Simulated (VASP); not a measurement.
# K2NaBiF6 (Fm-3m) in VASP: single point with PBEsol

Aim: the single point of K2NaBiF6 with PBEsol.

Everything below comes from runs of VASP 6.6.1. Logs are shortened: lines on timing, memory, paths and dates and some standing lists are left out, and cuts for length are marked.

**1. The cell of the first run**

Symmetry: Fm-3m, No. 225, cubic system. The conventional cell has a = 8.937 Å, b = 8.937 Å, c = 8.937 Å, α = 90.00°, β = 90.00°, γ = 90.00°. Within 4.2 Å of K (site symmetry -43m) lie 12 F at 3.16 Å and 4 Na at 3.87 Å and 4 Bi at 3.87 Å. Within 2.9 Å of Na (site symmetry m-3m) lie 6 F at 2.23 Å. Within 3.0 Å of Bi (site symmetry m-3m) lie 6 F at 2.24 Å. Within 2.9 Å of F (site symmetry 4mm) lie 1 Na at 2.23 Å and 1 Bi at 2.24 Å.

**2. Single point, PBEsol**

INCAR

```
SYSTEM = K2NaBiF6
ALGO = Normal
EDIFF = 1E-6
ENCUT = 520
GGA = PS
ISIF = 2
ISMEAR = 0
LASPH = .True.
LCHARG = .False.
LREAL = .False.
LWAVE = .False.
NBANDS = 52
NELM = 80
PREC = Accurate
SIGMA = 0.05
```

KPOINTS

```
k-points
0
Gamma
  6 6 6
  0 0 0
```

POSCAR

```
K2NaBiF6
1.0
    0.0000000000      4.4683914664      4.4683914664
    4.4683914664      0.0000000000      4.4683914664
    4.4683914664      4.4683914664      0.0000000000
K Na Bi F
2 1 1 6
Direct
    0.7500000000      0.7500000000      0.7500000000
    0.2500000000      0.2500000000      0.2500000000
    0.5000000000      0.5000000000      0.5000000000
    0.0000000000      0.0000000000      0.0000000000
    0.7495315411      0.2504684589      0.2504684589
    0.2504684589      0.2504684589      0.7495315411
    0.2504684589      0.7495315411      0.7495315411
    0.2504684589      0.7495315411      0.2504684589
    0.7495315411      0.2504684589      0.7495315411
    0.7495315411      0.7495315411      0.2504684589
```

Potentials or basis: VASP PAW PBE potentials, release 64 (K_sv, Na_pv, Bi_d, F).

Launch:

```
$ cat potpaw_PBE.64/K_sv/POTCAR potpaw_PBE.64/Na_pv/POTCAR potpaw_PBE.64/Bi_d/POTCAR potpaw_PBE.64/F/POTCAR > POTCAR
$ mpirun -np 1 vasp_std > vasp.out
```

OUTCAR:

```text
SYSTEM = K2NaBiF6
   EDIFF = 1E-6
   ENCUT = 520
   GGA = PS
   ISIF = 2
   ISMEAR = 0
   LASPH = .True.
   LREAL = .False.
   NELM = 80
   PREC = Accurate

 ion  position               nearest neighbor table
   1  0.750  0.750  0.750-
   2  0.250  0.250  0.250-
   3  0.500  0.500  0.500-   5 2.23   6 2.23   7 2.23   8 2.23   9 2.23  10 2.23
   4  0.000  0.000  0.000-   5 2.24   6 2.24   7 2.24   8 2.24   9 2.24  10 2.24
   5  0.750  0.250  0.250-   3 2.23   4 2.24
   6  0.250  0.250  0.750-   3 2.23   4 2.24
   7  0.250  0.750  0.750-   3 2.23   4 2.24
   8  0.250  0.750  0.250-   3 2.23   4 2.24
   9  0.750  0.250  0.750-   3 2.23   4 2.24
  10  0.750  0.750  0.250-   3 2.23   4 2.24

  LATTYP: Found a face centered cubic cell.
 ALAT       =     8.9367829328

  Lattice vectors:

 A1 = (   0.0000000000,   4.4683914664,   4.4683914664)
 A2 = (   4.4683914664,   0.0000000000,   4.4683914664)
 A3 = (   4.4683914664,   4.4683914664,   0.0000000000)

Analysis of symmetry for initial positions (statically):
=====================================================================
 Subroutine PRICEL returns:
 Original cell was already a primitive cell.

 Routine SETGRP: Setting up the symmetry group for a
 face centered cubic supercell.

 Subroutine GETGRP returns: Found 48 space group operations
 (whereof 48 operations were pure point group operations)
 out of a pool of 48 trial point group operations.

The static configuration has the point symmetry O_h .

Analysis of symmetry for dynamics (positions and initial velocities):
=====================================================================
 Subroutine PRICEL returns:
 Original cell was already a primitive cell.

 Routine SETGRP: Setting up the symmetry group for a
 face centered cubic supercell.

 Subroutine GETGRP returns: Found 48 space group operations
 (whereof 48 operations were pure point group operations)
 out of a pool of 48 trial point group operations.

The dynamic configuration has the point symmetry O_h .

 Subroutine INISYM returns: Found 48 space group operations
 (whereof 48 operations are pure point group operations),
 and found     1 'primitive' translations

----------------------------------------------------------------------------------------

                                     Primitive cell

  volume of cell :     178.4365

  direct lattice vectors                    reciprocal lattice vectors
     0.000000000  4.468391466  4.468391466    -0.111897090  0.111897090  0.111897090
     4.468391466  0.000000000  4.468391466     0.111897090 -0.111897090  0.111897090
     4.468391466  4.468391466  0.000000000     0.111897090  0.111897090 -0.111897090

  length of vectors
     6.319259814  6.319259814  6.319259814     0.193811444  0.193811444  0.193811444

  position of ions in fractional coordinates (direct lattice)
     0.750000000  0.750000000  0.750000000
     0.250000000  0.250000000  0.250000000
     0.500000000  0.500000000  0.500000000
     0.000000000  0.000000000  0.000000000
     0.749531541  0.250468459  0.250468459
     0.250468459  0.250468459  0.749531541
     0.250468459  0.749531541  0.749531541
     0.250468459  0.749531541  0.250468459
     0.749531541  0.250468459  0.749531541
     0.749531541  0.749531541  0.250468459

  ion indices of the primitive-cell ions
   primitive index   ion index
                 1           1
                 2           2
                 3           3
                 4           4
                 5           5
                 6           6
                 7           7
                 8           8
                 9           9
                10          10

----------------------------------------------------------------------------------------

 KPOINTS: k-points

Automatic generation of k-mesh.
 Grid dimensions read from file:
 generate k-points for:    6    6    6

 Generating k-lattice:

  Cartesian coordinates                     Fractional coordinates (reciprocal lattice)
    -0.018649515  0.018649515  0.018649515     0.166666667  0.000000000  0.000000000
     0.018649515 -0.018649515  0.018649515     0.000000000  0.166666667  0.000000000
     0.018649515  0.018649515 -0.018649515     0.000000000  0.000000000  0.166666667

  Length of vectors
     0.032301907  0.032301907  0.032301907

  Shift w.r.t. Gamma in fractional coordinates (k-lattice)
     0.000000000  0.000000000  0.000000000

 Subroutine IBZKPT returns following result:
 ===========================================

 Found     16 irreducible k-points:

 Following reciprocal coordinates:
            Coordinates               Weight
  0.000000  0.000000  0.000000      1.000000
  0.166667  0.000000  0.000000      8.000000
  0.333333  0.000000  0.000000      8.000000
  0.500000  0.000000  0.000000      4.000000
  0.166667  0.166667  0.000000      6.000000
  0.333333  0.166667  0.000000     24.000000
[... 8 lines left out ...]
 -0.333333  0.333333  0.166667     24.000000
 -0.333333  0.500000  0.166667     12.000000
   k-points           NKPTS =     16   k-points in BZ     NKDIM =     16   number of bands    NBANDS=     52
   number of dos      NEDOS =    301   number of ions     NIONS =     10
   total plane-waves  NPLWV = 110592
   dimension x,y,z NGX =    48 NGY =   48 NGZ =   48
   dimension x,y,z NGXF=    96 NGYF=   96 NGZF=   96
   ions per type =               2   1   1   6
   NGX,Y,Z   is equivalent  to a cutoff of  12.63, 12.63, 12.63 a.u.
   NGXF,Y,Z  is equivalent  to a cutoff of  25.26, 25.26, 25.26 a.u.
 SYSTEM =  K2NaBiF6
   PREC   = accura    normal or accurate (medium, high low for compatibility)
   ISTART =      0    job   : 0-new  1-cont  2-samecut
   ICHARG =      2    charge: 1-file 2-atom 10-const
   ISPIN  =      1    spin polarized calculation?
   LNONCOLLINEAR =      F non collinear calculations
   LSORBIT =      F    spin-orbit coupling
   LASPH  =      T    aspherical Exc in radial PAW
   ENCUT  =  520.0 eV  38.22 Ry    6.18 a.u.  11.75 11.75 11.75*2*pi/ulx,y,z
   NELM   =     80;   NELMIN=  2; NELMDL= -5     # of ELM steps
   EDIFF  = 0.1E-05   stopping-criterion for ELM
   LREAL  =      F    real-space projection
   EDIFFG = 0.1E-04   stopping-criterion for IOM
   NSW    =      0    number of steps for IOM
   IBRION =     -1    ionic relax: 0-MD 1-quasi-New 2-CG
   NFREE  =      0    steps in history (QN), initial steepest desc. (CG)
   ISIF   =      2    stress and relaxation
   ISYM   =      2    0-nonsym 1-usesym 2-fastsym
   POTIM  = 0.5000    time-step for ionic-motion
   TEBEG  =    0.0;   TEEND  =   0.0 temperature during run
   PSTRESS=    0.0 pullay stress
   NELECT =      82.0000    total number of electrons
   NUPDOWN=      -1.0000    fix difference up-down
   EMIN   =  10.00;   EMAX   =-10.00  energy-range for DOS
   EFERMI =   0.00;   METHOD = LEGACY
   ISMEAR =     0;   SIGMA  =   0.05  broadening in eV -4-tet -1-fermi 0-gaus
   EFERMI_NEDOS =   21; number of points for ismear=-14 and -15
   IALGO  =     38    algorithm
   IMIX   =      4    mixing-type and parameters
     AMIX     =   0.40;   BMIX     =  1.00
     AMIX_MAG =   1.60;   BMIX_MAG =  1.00
  volume/ion in A,a.u.               =      17.84       120.41
  Fermi-wavevector in a.u.,A,eV,Ry     =   1.263334  2.387355 21.715078  1.596013
  Thomas-Fermi vector in A             =   2.396696
   LORBIT       =      0    0 simple, 1 ext, 2 COOP (PROOUT), +10 PAW based schemes
   GGA     = PS    functional components
   LHFCALC =     F    Hartree Fock is set to
   AEXX    =    0.0000 exact exchange contribution
   IVDW    =     0    specifies the selected vdW correction
   LEPSILON=     F    determine dielectric tensor
   LRPA    =     F    only Hartree local field effects (RPA)
 non-spin polarized calculation
 Gauss-broadening in eV      SIGMA  =   0.05
  energy-cutoff  :      520.00
  volume of cell :      178.44
 maximum number of plane-waves:      4909
   NGX = 23   NGY = 23   NGZ = 23

 number of electron      82.0000063 magnetization

 Free energy of the ion-electron system (eV)
  ---------------------------------------------------
  ext. energy  EPLUGINS =         0.00000000
  ---------------------------------------------------
  free energy    TOTEN  =       -45.77476292 eV

  energy without entropy =      -45.77476292  energy(sigma->0) =      -45.77476292

 E-fermi :   0.0024     XC(G=0):  -8.7094

 val. band max:       -0.3095812081   @ k =  -0.3333   0.5000   0.1667
 cond. band min:       4.4471073236   @ k =   0.5000   0.0000   0.0000
 fundamental gap:      4.7566885317
 Fermi energy:         0.0024480598

 k-point     1 :       0.0000    0.0000    0.0000
  band No.  band energies     occupation
      1     -28.4896      2.00000
      2     -28.4795      2.00000
      3     -22.3405      2.00000
      4     -22.3405      2.00000
      5     -21.6145      2.00000
      6     -21.5123      2.00000
[... 44 lines left out ...]
     51       9.0315      0.00000
     52       9.4062      0.00000

 k-point     2 :       0.1667    0.0000    0.0000
  band No.  band energies     occupation
      1     -28.4888      2.00000
      2     -28.4801      2.00000
      3     -22.3491      2.00000
      4     -22.3491      2.00000
      5     -21.6209      2.00000
      6     -21.5122      2.00000
[... 44 lines left out ...]
     51       8.9821      0.00000
     52       9.5035      0.00000

 k-point     3 :       0.3333    0.0000    0.0000
  band No.  band energies     occupation
      1     -28.4867      2.00000
      2     -28.4817      2.00000
      3     -22.3658      2.00000
      4     -22.3658      2.00000
      5     -21.6331      2.00000
      6     -21.5122      2.00000
[... 44 lines left out ...]
     51       8.9327      0.00000
     52       9.0080      0.00000
[... 606 lines left out ...]
 k-point    15 :      -0.3333    0.3333    0.1667
  band No.  band energies     occupation
      1     -28.4840      2.00000
      2     -28.4840      2.00000
      3     -22.3676      2.00000
      4     -22.3654      2.00000
      5     -21.5884      2.00000
      6     -21.5121      2.00000
[... 44 lines left out ...]
     51       9.0504      0.00000
     52       9.2335      0.00000

 k-point    16 :      -0.3333    0.5000    0.1667
  band No.  band energies     occupation
      1     -28.4848      2.00000
      2     -28.4831      2.00000
      3     -22.3703      2.00000
      4     -22.3542      2.00000
      5     -21.5540      2.00000
      6     -21.5120      2.00000
[... 44 lines left out ...]
     51       9.0729      0.00000
     52       9.2864      0.00000

------------------------ aborting loop because EDIFF is reached ----------------------------------------

  FORCE on cell =-STRESS in cart. coord.  units (eV):
  Direction    XX          YY          ZZ          XY          YZ          ZX
  --------------------------------------------------------------------------------------
  -------------------------------------------------------------------------------------
  Total       -0.0777465     -0.0777465     -0.0777465     -0.0000000      0.0000000      0.0000000
  in kB       -0.6980841     -0.6980841     -0.6980841     -0.0000000      0.0000000      0.0000000
  external PRESSURE =      -0.6980841 kB  Pullay stress =       0.0000000 kB

 VOLUME and BASIS-vectors are now :
 -----------------------------------------------------------------------------
  energy-cutoff  :      520.00
  volume of cell :      178.44
      direct lattice vectors                 reciprocal lattice vectors
     0.000000000  4.468391466  4.468391466    -0.111897090  0.111897090  0.111897090
     4.468391466  0.000000000  4.468391466     0.111897090 -0.111897090  0.111897090
     4.468391466  4.468391466  0.000000000     0.111897090  0.111897090 -0.111897090

 POSITION                                       TOTAL-FORCE (eV/Angst)
 -----------------------------------------------------------------------------------
      6.70259      6.70259      6.70259         0.000000     -0.000000      0.000000
      2.23420      2.23420      2.23420         0.000000     -0.000000      0.000000
      4.46839      4.46839      4.46839         0.000000     -0.000000      0.000000
      0.00000      0.00000      0.00000         0.000000     -0.000000      0.000000
      2.23838      4.46839      4.46839         0.021921     -0.000000      0.000000
      4.46839      4.46839      2.23838         0.000000     -0.000000      0.021921
      6.69840      4.46839      4.46839        -0.021921     -0.000000      0.000000
      4.46839      2.23838      4.46839         0.000000      0.021921      0.000000
      4.46839      6.69840      4.46839         0.000000     -0.021921      0.000000
      4.46839      4.46839      6.69840         0.000000     -0.000000     -0.021921
 -----------------------------------------------------------------------------------
    total drift:                                0.000000      0.000000     -0.000000

  FREE ENERGIE OF THE ION-ELECTRON SYSTEM (eV)
  ---------------------------------------------------
  free  energy   TOTEN  =       -45.7747629205 eV

  energy  without entropy=      -45.7747629205  energy(sigma->0) =      -45.77476292
```

It took 3.1 min on 1 thread of Intel Xeon 8481C, shared host; peak memory 0.4 GiB.

Results:

```
Free energy            : -45.7748 eV
Pressure               : -0.1 GPa
Largest force          : 0.022 eV/Å
Band gap on the k mesh : 4.76 eV (least direct gap 4.83 eV)
```

Forces on the atoms (eV/Å):
```
K    0.000  0.000  0.000
K    0.000  0.000  0.000
Na   0.000  0.000  0.000
Bi   0.000  0.000  0.000
F    0.022  0.000  0.000
F    0.000  0.000  0.022
F   -0.022  0.000  0.000
F    0.000  0.022  0.000
F    0.000 -0.022  0.000
F    0.000  0.000 -0.022
```

Levels at points of the mesh, in eV from the valence-band top:
```tsv
k point	band 38	band 39	band 40	band 41	band 42	band 43	band 44	band 45
(0.00, 0.00, 0.00)	-1.84	-1.84	-1.84	-0.73	5.27	5.30	5.30	5.30
(0.50, 0.00, 0.00)	-2.02	-2.02	-2.01	-0.08	4.76	5.72	5.72	6.93
(0.50, 0.50, 0.00)	-2.24	-2.24	-1.85	-0.02	5.23	5.66	5.66	7.80
```

Caveat: the PAW data sets were made with another functional, which shifts forces and pressure a little; spin-orbit coupling is left out, which moves the levels of the heavy elements.
